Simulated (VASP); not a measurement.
# TiGa3 (I4/mmm) in VASP: notebook

Runs on TiGa3. Level: PBEsol. Tasks: single point.

Program: VASP 6.6.1. These are calculated values, not measurements. Logs are shortened: lines on timing, memory, paths and dates and some standing lists are left out, and cuts for length are marked.

## (1) The cell of the first run

The structure is tetragonal, space group I4/mmm (No. 139). The conventional cell has a = 3.674 Å, b = 3.674 Å, c = 8.475 Å, α = 90.00°, β = 90.00°, γ = 90.00°. Ti (site symmetry 4/mmm) has 12 Ga at 2.60 to 2.80 Å within 3.4 Å. Within 3.4 Å of Ga (site symmetry 4/mmm) lie 4 Ti at 2.60 Å and 8 Ga at 2.80 Å. Within 3.4 Å of Ga (site symmetry -4m2) lie 8 Ga at 2.60 to 2.80 Å and 4 Ti at 2.80 Å.

## (2) Single point, PBEsol (14.30 Å³/atom)

INCAR reads:

```
SYSTEM = TiGa3
PREC = Accurate
ENCUT = 500
EDIFF = 1E-6
ISMEAR = 0
SIGMA = 0.1
LREAL = .FALSE.
LASPH = .TRUE.
NELM = 120
ALGO = Normal
ISIF = 2
LWAVE = .FALSE.
LCHARG = .FALSE.
GGA = PS
NBANDS = 34
GGA_COMPAT = .FALSE.
```

KPOINTS reads:

```
Automatic mesh
0
G
  16 16 16
  0 0 0
```

POSCAR reads:

```
TiGa3
1.0
   -1.8372305803      1.8372305803      4.2372691390
    1.8372305803     -1.8372305803      4.2372691390
    1.8372305803      1.8372305803     -4.2372691390
Ti Ga
1 3
Direct
    0.0000000000      0.0000000000      0.0000000000
    0.5000000000      0.5000000000      0.0000000000
    0.7500000000      0.2500000000      0.5000000000
    0.2500000000      0.7500000000      0.5000000000
```

Potentials or basis: VASP PAW PBE potentials, release 64 (Ti_sv, Ga_d).

Started as:

```console
$ cat potpaw_PBE.64/Ti_sv/POTCAR potpaw_PBE.64/Ga_d/POTCAR > POTCAR
$ mpirun -np 1 vasp_std > vasp.out
```

OUTCAR:

```text
SYSTEM = TiGa3
   PREC = Accurate
   ENCUT = 500
   EDIFF = 1E-6
   ISMEAR = 0
   LREAL = .FALSE.
   LASPH = .TRUE.
   NELM = 120
   ISIF = 2
   GGA = PS

 ion  position               nearest neighbor table
   1  0.000  0.000  0.000-   2 2.60   2 2.60   2 2.60   2 2.60   4 2.80   3 2.80   4 2.80   4 2.80
                             3 2.80   3 2.80   4 2.80   3 2.80
   2  0.500  0.500  0.000-   1 2.60   1 2.60   1 2.60   1 2.60   4 2.80   3 2.80   4 2.80   3 2.80
                             4 2.80   4 2.80   3 2.80   3 2.80
   3  0.750  0.250  0.500-   4 2.60   4 2.60   4 2.60   4 2.60   2 2.80   1 2.80   2 2.80   1 2.80
                             2 2.80   2 2.80   1 2.80   1 2.80
   4  0.250  0.750  0.500-   3 2.60   3 2.60   3 2.60   3 2.60   2 2.80   1 2.80   2 2.80   2 2.80
                             1 2.80   1 2.80   2 2.80   1 2.80

  LATTYP: Found a body centered tetragonal cell.
 ALAT       =     3.6744611606
 C/A-ratio  =     2.3063349720

  Lattice vectors:

 A1 = (  -1.8372305803,   1.8372305803,   4.2372691390)
 A2 = (   1.8372305803,  -1.8372305803,   4.2372691390)
 A3 = (   1.8372305803,   1.8372305803,  -4.2372691390)

Analysis of symmetry for initial positions (statically):
=====================================================================
 Subroutine PRICEL returns:
 Original cell was already a primitive cell.

 Routine SETGRP: Setting up the symmetry group for a
 body centered tetragonal supercell.

 Subroutine GETGRP returns: Found 16 space group operations
 (whereof 16 operations were pure point group operations)
 out of a pool of 16 trial point group operations.

The static configuration has the point symmetry D_4h.

Analysis of symmetry for dynamics (positions and initial velocities):
=====================================================================
 Subroutine PRICEL returns:
 Original cell was already a primitive cell.

 Routine SETGRP: Setting up the symmetry group for a
 body centered tetragonal supercell.

 Subroutine GETGRP returns: Found 16 space group operations
 (whereof 16 operations were pure point group operations)
 out of a pool of 16 trial point group operations.

The dynamic configuration has the point symmetry D_4h.

 Subroutine INISYM returns: Found 16 space group operations
 (whereof 16 operations are pure point group operations),
 and found     1 'primitive' translations

----------------------------------------------------------------------------------------

                                     Primitive cell

  volume of cell :      57.2102

  direct lattice vectors                    reciprocal lattice vectors
    -1.837230580  1.837230580  4.237269139     0.000000000  0.272148747  0.118000529
     1.837230580 -1.837230580  4.237269139     0.272148747  0.000000000  0.118000529
     1.837230580  1.837230580 -4.237269139     0.272148747  0.272148747  0.000000000

  length of vectors
     4.970440842  4.970440842  4.970440842     0.296629508  0.296629508  0.384876449

  position of ions in fractional coordinates (direct lattice)
     0.000000000  0.000000000  0.000000000
     0.500000000  0.500000000  0.000000000
     0.750000000  0.250000000  0.500000000
     0.250000000  0.750000000  0.500000000

  ion indices of the primitive-cell ions
   primitive index   ion index
                 1           1
                 2           2
                 3           3
                 4           4

----------------------------------------------------------------------------------------

 KPOINTS: Automatic mesh

Automatic generation of k-mesh.
 Grid dimensions read from file:
 generate k-points for:   16   16   16

 Generating k-lattice:

  Cartesian coordinates                     Fractional coordinates (reciprocal lattice)
     0.000000000  0.017009297  0.007375033     0.062500000 -0.000000000  0.000000000
     0.017009297  0.000000000  0.007375033    -0.000000000  0.062500000  0.000000000
     0.017009297  0.017009297  0.000000000     0.000000000  0.000000000  0.062500000

  Length of vectors
     0.018539344  0.018539344  0.024054778

  Shift w.r.t. Gamma in fractional coordinates (k-lattice)
     0.000000000  0.000000000  0.000000000

 Subroutine IBZKPT returns following result:
 ===========================================

 Found    349 irreducible k-points:

 Following reciprocal coordinates:
            Coordinates               Weight
  0.000000  0.000000  0.000000      1.000000
  0.062500 -0.000000  0.000000      8.000000
  0.125000 -0.000000  0.000000      8.000000
  0.187500  0.000000  0.000000      8.000000
  0.250000 -0.000000  0.000000      8.000000
  0.312500 -0.000000  0.000000      8.000000
[... 16 lines left out ...]
 -0.125000  0.062500 -0.000000     16.000000
 -0.062500  0.062500  0.000000      4.000000
 [... further k-points ...]
   k-points           NKPTS =    349   k-points in BZ     NKDIM =    349   number of bands    NBANDS=     34
   number of dos      NEDOS =    301   number of ions     NIONS =      4
   total plane-waves  NPLWV =  46656
   dimension x,y,z NGX =    36 NGY =   36 NGZ =   36
   dimension x,y,z NGXF=    72 NGYF=   72 NGZF=   72
   ions per type =               1   3
   NGX,Y,Z   is equivalent  to a cutoff of  12.04, 12.04, 12.04 a.u.
   NGXF,Y,Z  is equivalent  to a cutoff of  24.08, 24.08, 24.08 a.u.
 SYSTEM =  TiGa3
   PREC   = accura    normal or accurate (medium, high low for compatibility)
   ISTART =      0    job   : 0-new  1-cont  2-samecut
   ICHARG =      2    charge: 1-file 2-atom 10-const
   ISPIN  =      1    spin polarized calculation?
   LNONCOLLINEAR =      F non collinear calculations
   LSORBIT =      F    spin-orbit coupling
   LASPH  =      T    aspherical Exc in radial PAW
   ENCUT  =  500.0 eV  36.75 Ry    6.06 a.u.   9.06  9.06  9.06*2*pi/ulx,y,z
   NELM   =    120;   NELMIN=  2; NELMDL= -5     # of ELM steps
   EDIFF  = 0.1E-05   stopping-criterion for ELM
   LREAL  =      F    real-space projection
   EDIFFG = 0.1E-04   stopping-criterion for IOM
   NSW    =      0    number of steps for IOM
   IBRION =     -1    ionic relax: 0-MD 1-quasi-New 2-CG
   NFREE  =      0    steps in history (QN), initial steepest desc. (CG)
   ISIF   =      2    stress and relaxation
   ISYM   =      2    0-nonsym 1-usesym 2-fastsym
   POTIM  = 0.5000    time-step for ionic-motion
   TEBEG  =    0.0;   TEEND  =   0.0 temperature during run
   PSTRESS=    0.0 pullay stress
   NELECT =      51.0000    total number of electrons
   NUPDOWN=      -1.0000    fix difference up-down
   EMIN   =  10.00;   EMAX   =-10.00  energy-range for DOS
   EFERMI =   0.00;   METHOD = LEGACY
   ISMEAR =     0;   SIGMA  =   0.10  broadening in eV -4-tet -1-fermi 0-gaus
   EFERMI_NEDOS =   21; number of points for ismear=-14 and -15
   IALGO  =     38    algorithm
   IMIX   =      4    mixing-type and parameters
     AMIX     =   0.40;   BMIX     =  1.00
     AMIX_MAG =   1.60;   BMIX_MAG =  1.00
  volume/ion in A,a.u.               =      14.30        96.52
  Fermi-wavevector in a.u.,A,eV,Ry     =   1.575580  2.977414 33.775810  2.482452
  Thomas-Fermi vector in A             =   2.676542
   LORBIT       =      0    0 simple, 1 ext, 2 COOP (PROOUT), +10 PAW based schemes
   GGA     = PS    functional components
   LHFCALC =     F    Hartree Fock is set to
   AEXX    =    0.0000 exact exchange contribution
   IVDW    =     0    specifies the selected vdW correction
   LEPSILON=     F    determine dielectric tensor
   LRPA    =     F    only Hartree local field effects (RPA)
 non-spin polarized calculation
 Gauss-broadening in eV      SIGMA  =   0.10
  energy-cutoff  :      500.00
  volume of cell :       57.21
 maximum number of plane-waves:      1484
   NGX = 19   NGY = 19   NGZ = 19

 number of electron      51.0000004 magnetization

 Free energy of the ion-electron system (eV)
  ---------------------------------------------------
  ext. energy  EPLUGINS =         0.00000000
  ---------------------------------------------------
  free energy    TOTEN  =       -20.04121810 eV

  energy without entropy =      -20.03435592  energy(sigma->0) =      -20.03778701

 E-fermi :   8.5325     XC(G=0): -12.6226

 val. band max:        8.5312183985   @ k =  -0.3750  -0.4375   0.3750
 cond. band min:       8.5331466522   @ k =  -0.4375  -0.4375   0.2500
 fundamental gap:      0.0019282537
 Fermi energy:         8.5324705321

 k-point     1 :       0.0000    0.0000    0.0000
  band No.  band energies     occupation
      1     -47.7725      2.00000
      2     -24.2119      2.00000
      3     -24.2119      2.00000
      4     -24.1300      2.00000
      5      -6.6257      2.00000
      6      -6.4820      2.00000
[... 26 lines left out ...]
     33      12.5741      0.00000
     34      15.6245      0.00000

 k-point     2 :       0.0625   -0.0000    0.0000
  band No.  band energies     occupation
      1     -47.7724      2.00000
      2     -24.2138      2.00000
      3     -24.2118      2.00000
      4     -24.1299      2.00000
      5      -6.6185      2.00000
      6      -6.4776      2.00000
[... 26 lines left out ...]
     33      13.3060      0.00000
     34      15.7876      0.00000

 k-point     3 :       0.1250   -0.0000    0.0000
  band No.  band energies     occupation
      1     -47.7721      2.00000
      2     -24.2191      2.00000
      3     -24.2117      2.00000
      4     -24.1296      2.00000
      5      -6.5969      2.00000
      6      -6.4645      2.00000
[... 26 lines left out ...]
     33      14.2378      0.00000
     34      15.6105      0.00000
[... 704 lines left out ...]
 k-point    23 :      -0.1250    0.0625   -0.0000
  band No.  band energies     occupation
      1     -47.7720      2.00000
      2     -24.2191      2.00000
      3     -24.2135      2.00000
      4     -24.1294      2.00000
      5      -6.5927      2.00000
      6      -6.4536      2.00000
[... 26 lines left out ...]
     33      14.4453      0.00000
     34      15.7823      0.00000

 k-point    24 :      -0.0625    0.0625    0.0000
  band No.  band energies     occupation
      1     -47.7723      2.00000
      2     -24.2140      2.00000
      3     -24.2134      2.00000
      4     -24.1297      2.00000
      5      -6.6122      2.00000
      6      -6.4696      2.00000
[... 26 lines left out ...]
     33      13.6293      0.00000
     34      16.0313      0.00000

 [... further k-points ...]

------------------------ aborting loop because EDIFF is reached ----------------------------------------

  FORCE on cell =-STRESS in cart. coord.  units (eV):
  Direction    XX          YY          ZZ          XY          YZ          ZX
  --------------------------------------------------------------------------------------
  -------------------------------------------------------------------------------------
  Total        2.9107492      2.9107492      2.9115670      0.0000000     -0.0000000      0.0000000
  in kB       81.5158369     81.5158369     81.5387413      0.0000000     -0.0000000      0.0000000
  external PRESSURE =      81.5234717 kB  Pullay stress =       0.0000000 kB

 VOLUME and BASIS-vectors are now :
 -----------------------------------------------------------------------------
  energy-cutoff  :      500.00
  volume of cell :       57.21
      direct lattice vectors                 reciprocal lattice vectors
    -1.837230580  1.837230580  4.237269139     0.000000000  0.272148747  0.118000529
     1.837230580 -1.837230580  4.237269139     0.272148747  0.000000000  0.118000529
     1.837230580  1.837230580 -4.237269139     0.272148747  0.272148747  0.000000000

 POSITION                                       TOTAL-FORCE (eV/Angst)
 -----------------------------------------------------------------------------------
      0.00000      0.00000      0.00000        -0.000000      0.000000      0.000000
      0.00000      0.00000      4.23727        -0.000000      0.000000      0.000000
      0.00000      1.83723      2.11863         0.000000     -0.000000     -0.000000
      1.83723      0.00000      2.11863        -0.000000     -0.000000     -0.000000
 -----------------------------------------------------------------------------------
    total drift:                               -0.000000      0.000000      0.000000

  FREE ENERGIE OF THE ION-ELECTRON SYSTEM (eV)
  ---------------------------------------------------
  free  energy   TOTEN  =       -20.0412180955 eV

  energy  without entropy=      -20.0343559207  energy(sigma->0) =      -20.03778701
```

Run time: 4.9 min. Hardware: 1 thread of Intel Xeon 6975P-C (Granite Rapids), shared host; peak memory 0.62 GiB.

What came out:

```
Free energy            : -20.0412 eV
Pressure               : 8.2 GPa
Band gap on the k mesh : zero (an odd number of electrons rules out a gap without spin polarisation)
```

Caveat: the cell stands under pressure; the PAW data sets were made with another functional, which shifts forces and pressure a little.

## (3) Single point, PBEsol (14.76 Å³/atom)

This run uses another cell than the first one, of 14.76 Å³/atom.

INCAR reads:

```
SYSTEM = TiGa3
ALGO     = Normal         ! electronic algorithm
EDIFF    = 1E-6           ! SCF threshold, eV
ENCUT    = 500            ! plane-wave cutoff, eV
GGA      = PS             ! functional
GGA_COMPAT= .False.      
ISIF     = 2              ! what is computed and relaxed
ISMEAR   = 0              ! smearing method
LASPH    = .True.         ! aspherical terms in the spheres
LCHARG   = .True.         ! write CHGCAR
LELF     = .True.         ! ELF
LREAL    = .False.        ! projectors in reciprocal space
LVHAR    = .True.       
LWAVE    = .False.        ! write WAVECAR
NBANDS   = 34             ! bands
NELM     = 120            ! most SCF steps
PREC     = Accurate       ! precision mode
SIGMA    = 0.1            ! smearing width, eV
```

KPOINTS reads:

```
k-points
0
Gamma
  16 16 16
  0 0 0
```

POSCAR reads:

```
TiGa3
1.0
   -1.8553649076      1.8553649076      4.2874452338
    1.8553649076     -1.8553649076      4.2874452338
    1.8553649076      1.8553649076     -4.2874452338
Ti Ga
1 3
Direct
    0.0000000000      0.0000000000      0.0000000000
    0.5000000000      0.5000000000      0.0000000000
    0.7500000000      0.2500000000      0.5000000000
    0.2500000000      0.7500000000      0.5000000000
```

Potentials or basis: VASP PAW PBE potentials, release 64 (Ti_sv, Ga_d).

Started as:

```console
$ cat potpaw_PBE.64/Ti_sv/POTCAR potpaw_PBE.64/Ga_d/POTCAR > POTCAR
$ mpirun -np 1 vasp_std > vasp.out
```

Wall time 7.5 min (1 thread of Intel Xeon 6975P-C (Granite Rapids), shared host); peak memory 0.66 GiB.

It converged, with:

- Free energy: -20.1098 eV
- Pressure: 3.8 GPa
- Band gap on the k mesh: zero (an odd number of electrons rules out a gap without spin polarisation)

Levels at points of the mesh, in eV from the Fermi level:
| k point | band 24 | band 25 | band 26 | band 27 | band 28 | band 29 |
| --- | --- | --- | --- | --- | --- | --- |
| (0.00, 0.00, 0.00) | -1.37 | -1.28 | 0.81 | 1.21 | 2.25 | 2.25 |
| (0.50, 0.00, 0.00) | -1.24 | -0.35 | 0.56 | 1.76 | 2.82 | 2.95 |
| (0.50, 0.50, 0.00) | -3.10 | -2.58 | -1.14 | 1.90 | 2.13 | 2.73 |
| (0.50, 0.50, 0.50) | -1.23 | -0.10 | 0.97 | 0.97 | 1.23 | 3.53 |

Caveat: the cell stands under pressure; the PAW data sets were made with another functional, which shifts forces and pressure a little.
